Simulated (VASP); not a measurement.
# ZrSc (P-6m2) in VASP: single point with PBEsol

Aim: the single point of ZrSc with PBEsol.

All numbers are computed with VASP 6.6.1; they aren't measurements. Logs are shortened: lines on timing, memory, paths and dates and some standing lists are left out, and cuts for length are marked.

### 1 The cell of the first run

The structure is hexagonal, space group P-6m2 (No. 187). Conventional cell: a = 3.283 Å, b = 3.283 Å, c = 5.155 Å, α = 90.00°, β = 90.00°, γ = 120.00°. Within 4.2 Å of Zr (site symmetry -6m2) lie 6 Sc at 3.20 Å and 6 Zr at 3.28 Å. Within 4.2 Å of Sc (site symmetry -6m2) lie 6 Zr at 3.20 Å and 6 Sc at 3.28 Å.

### 2 Single point, PBEsol

INCAR

```
ALGO = Normal ; EDIFF = 1E-6
ENCUT = 500 ; GGA = PS
GGA_COMPAT = False ; ISIF = 2
ISMEAR = -1 ; LASPH = True
LCHARG = True ; LELF = True
LREAL = False ; LVHAR = True
LWAVE = False ; NBANDS = 18
NELM = 120 ; PREC = Accurate
SIGMA = 0.1
```

KPOINTS

```
k-points
0
Gamma
  6 6 4
```

POSCAR

```
ZrSc
1.0
    3.2828460000      0.0000000000      0.0000000000
   -1.6414230000      2.8430280000      0.0000000000
    0.0000000000      0.0000000000      5.1550050000
Zr Sc
1 1
Direct
    0.6666666667      0.3333333333      0.0000000000
    0.0000000000      0.0000000000      0.5000000000
```

Potentials or basis: VASP PAW PBE potentials, release 64 (Zr_sv, Sc_sv).

Launch:

```console
$ cat potpaw_PBE.64/Zr_sv/POTCAR potpaw_PBE.64/Sc_sv/POTCAR > POTCAR
$ mpirun -np 1 vasp_std > vasp.out
```

OUTCAR:

```text
EDIFF = 1E-6
   ENCUT = 500
   GGA = PS
   ISIF = 2
   ISMEAR = -1
   LASPH = True
   LREAL = False
   NELM = 120
   PREC = Accurate

 ion  position               nearest neighbor table
   1  0.667  0.333  0.000-   2 3.20   2 3.20   2 3.20   2 3.20   2 3.20   2 3.20
   2  0.000  0.000  0.500-   1 3.20   1 3.20   1 3.20   1 3.20   1 3.20   1 3.20

  LATTYP: Found a hexagonal cell.
 ALAT       =     3.2828460000
 C/A-ratio  =     1.5702853561

  Lattice vectors:

 A1 = (   3.2828460000,   0.0000000000,   0.0000000000)
 A2 = (  -1.6414230000,   2.8430280000,   0.0000000000)
 A3 = (   0.0000000000,   0.0000000000,   5.1550050000)

Analysis of symmetry for initial positions (statically):
=====================================================================
 Subroutine PRICEL returns:
 Original cell was already a primitive cell.

 Routine SETGRP: Setting up the symmetry group for a
 hexagonal supercell.

 Subroutine GETGRP returns: Found 12 space group operations
 (whereof 12 operations were pure point group operations)
 out of a pool of 24 trial point group operations.

The static configuration has the point symmetry D_3h.

Analysis of symmetry for dynamics (positions and initial velocities):
=====================================================================
 Subroutine PRICEL returns:
 Original cell was already a primitive cell.

 Routine SETGRP: Setting up the symmetry group for a
 hexagonal supercell.

 Subroutine GETGRP returns: Found 12 space group operations
 (whereof 12 operations were pure point group operations)
 out of a pool of 24 trial point group operations.

The dynamic configuration has the point symmetry D_3h.

 Subroutine INISYM returns: Found 12 space group operations
 (whereof 12 operations are pure point group operations),
 and found     1 'primitive' translations

----------------------------------------------------------------------------------------

                                     Primitive cell

  volume of cell :      48.1128

  direct lattice vectors                    reciprocal lattice vectors
     3.282846000  0.000000000  0.000000000     0.304613741  0.175868827  0.000000000
    -1.641423000  2.843028000  0.000000000     0.000000000  0.351737654  0.000000000
     0.000000000  0.000000000  5.155005000     0.000000000  0.000000000  0.193986233

[... 74 lines left out ...]
   LNONCOLLINEAR =      F non collinear calculations
   LSORBIT =      F    spin-orbit coupling
   LASPH  =      T    aspherical Exc in radial PAW
   ENCUT  =  500.0 eV  36.75 Ry    6.06 a.u.   5.99  5.99  9.40*2*pi/ulx,y,z
   NELM   =    120;   NELMIN=  2; NELMDL= -5     # of ELM steps
   EDIFF  = 0.1E-05   stopping-criterion for ELM
   LREAL  =      F    real-space projection
   EDIFFG = 0.1E-04   stopping-criterion for IOM
   NSW    =      0    number of steps for IOM
   IBRION =     -1    ionic relax: 0-MD 1-quasi-New 2-CG
   NFREE  =      0    steps in history (QN), initial steepest desc. (CG)
   ISIF   =      2    stress and relaxation
   ISYM   =      2    0-nonsym 1-usesym 2-fastsym
   POTIM  = 0.5000    time-step for ionic-motion
   TEBEG  =    0.0;   TEEND  =   0.0 temperature during run
   PSTRESS=    0.0 pullay stress
   NELECT =      23.0000    total number of electrons
   NUPDOWN=      -1.0000    fix difference up-down
   EMIN   =  10.00;   EMAX   =-10.00  energy-range for DOS
   EFERMI =   0.00;   METHOD = LEGACY
   ISMEAR =    -1;   SIGMA  =   0.10  broadening in eV -4-tet -1-fermi 0-gaus
   EFERMI_NEDOS =   21; number of points for ismear=-14 and -15
   IALGO  =     38    algorithm
   IMIX   =      4    mixing-type and parameters
     AMIX     =   0.40;   BMIX     =  1.00
     AMIX_MAG =   1.60;   BMIX_MAG =  1.00
  volume/ion in A,a.u.               =      24.06       162.34
  Fermi-wavevector in a.u.,A,eV,Ry     =   1.280061  2.418964 22.293896  1.638555
  Thomas-Fermi vector in A             =   2.412510
   LORBIT       =      0    0 simple, 1 ext, 2 COOP (PROOUT), +10 PAW based schemes
   GGA     = PS    functional components
   LHFCALC =     F    Hartree Fock is set to
   AEXX    =    0.0000 exact exchange contribution
   IVDW    =     0    specifies the selected vdW correction
   LEPSILON=     F    determine dielectric tensor
   LRPA    =     F    only Hartree local field effects (RPA)
 non-spin polarized calculation
  energy-cutoff  :      500.00
  volume of cell :       48.11
 maximum number of plane-waves:      1239
 NGX is ok and might be reduce to    24
   NGX = 11   NGY = 11   NGZ = 19

 number of electron      23.0000001 magnetization

 Free energy of the ion-electron system (eV)
  ---------------------------------------------------
  ext. energy  EPLUGINS =         0.00000000
  ---------------------------------------------------
  free energy    TOTEN  =       -15.70374423 eV

  energy without entropy =      -15.60930810  energy(sigma->0) =      -15.65652617

 E-fermi :   6.0100     XC(G=0): -10.5779

 val. band max:        5.9714071879   @ k =   0.5000   0.0000   0.5000
 cond. band min:       6.0120899693   @ k =   0.3333  -0.0000   0.5000
 fundamental gap:      0.0406827814
 Fermi energy:         6.0100440106

 k-point     1 :       0.0000    0.0000    0.0000
  band No.  band energies     occupation
      1     -43.0592      2.00000
      2     -42.5686      2.00000
      3     -21.8847      2.00000
      4     -21.6267      2.00000
      5     -21.6267      2.00000
      6     -20.5994      2.00000
[... 418 lines left out ...]
      5     -21.7830      2.00000
      6     -20.6925      2.00000
[... 10 lines left out ...]
     17       9.8675      0.00000
     18      10.1899      0.00000

------------------------ aborting loop because EDIFF is reached ----------------------------------------

  FORCE on cell =-STRESS in cart. coord.  units (eV):
  Direction    XX          YY          ZZ          XY          YZ          ZX
  --------------------------------------------------------------------------------------
  -------------------------------------------------------------------------------------
  Total       -1.2006459     -1.2006459     -0.9145206      0.0000000      0.0000000      0.0000000
  in kB      -39.9820255    -39.9820246    -30.4539299      0.0000000      0.0000000      0.0000000
  external PRESSURE =     -36.8059933 kB  Pullay stress =       0.0000000 kB

 VOLUME and BASIS-vectors are now :
 -----------------------------------------------------------------------------
  energy-cutoff  :      500.00
  volume of cell :       48.11
      direct lattice vectors                 reciprocal lattice vectors
     3.282846000  0.000000000  0.000000000     0.304613741  0.175868827  0.000000000
    -1.641423000  2.843028000  0.000000000     0.000000000  0.351737654  0.000000000
     0.000000000  0.000000000  5.155005000     0.000000000  0.000000000  0.193986233

 POSITION                                       TOTAL-FORCE (eV/Angst)
 -----------------------------------------------------------------------------------
      1.64142      0.94768      0.00000        -0.000000     -0.000000      0.000000
      0.00000      0.00000      2.57750         0.000000      0.000000      0.000000
 -----------------------------------------------------------------------------------
    total drift:                               -0.000000      0.000000      0.000000

  FREE ENERGIE OF THE ION-ELECTRON SYSTEM (eV)
  ---------------------------------------------------
  free  energy   TOTEN  =       -15.7037442295 eV

  energy  without entropy=      -15.6093081014  energy(sigma->0) =      -15.65652617
```

OSZICAR:

```text
N       E                     dE             d eps       ncg     rms          rms(c)
DAV:   1     0.281750202764E+03    0.28175E+03   -0.11795E+04   756   0.127E+03
DAV:   2     0.460655744116E+01   -0.27714E+03   -0.27223E+03   812   0.429E+02
DAV:   3    -0.153969016806E+02   -0.20003E+02   -0.19613E+02  1280   0.113E+02
DAV:   4    -0.169254077968E+02   -0.15285E+01   -0.15245E+01  1178   0.240E+01
DAV:   5    -0.170112690894E+02   -0.85861E-01   -0.85797E-01  1276   0.376E+00    0.114E+01
DAV:   6    -0.160173713029E+02    0.99390E+00   -0.48431E+00  1152   0.249E+01    0.421E+00
DAV:   7    -0.158673344032E+02    0.15004E+00   -0.32138E+00  1266   0.819E+00    0.272E+00
DAV:   8    -0.157065574772E+02    0.16078E+00   -0.80134E-01  1164   0.787E+00    0.823E-01
DAV:   9    -0.157043072416E+02    0.22502E-02   -0.24043E-02  1176   0.184E+00    0.186E-01
DAV:  10    -0.157037789314E+02    0.52831E-03   -0.30508E-03  1176   0.507E-01    0.708E-02
DAV:  11    -0.157037503821E+02    0.28549E-04   -0.21272E-04  1292   0.146E-01    0.139E-02
DAV:  12    -0.157037449474E+02    0.54346E-05   -0.30638E-05  1180   0.414E-02    0.475E-03
DAV:  13    -0.157037442295E+02    0.71793E-06   -0.32513E-06   946   0.182E-02
   1 F= -.15703744E+02 E0= -.15656526E+02  d E =-.944361E-01
```

It took 27 s on 1 thread of Intel Xeon 8259CL, shared host; peak memory 0.17 GiB.

What came out:

- Free energy: -15.7037 eV
- Pressure: -3.7 GPa

Caveat: the k points lie up to 0.37 Å⁻¹ apart; the PAW data sets were made with another functional, which shifts forces and pressure a little.
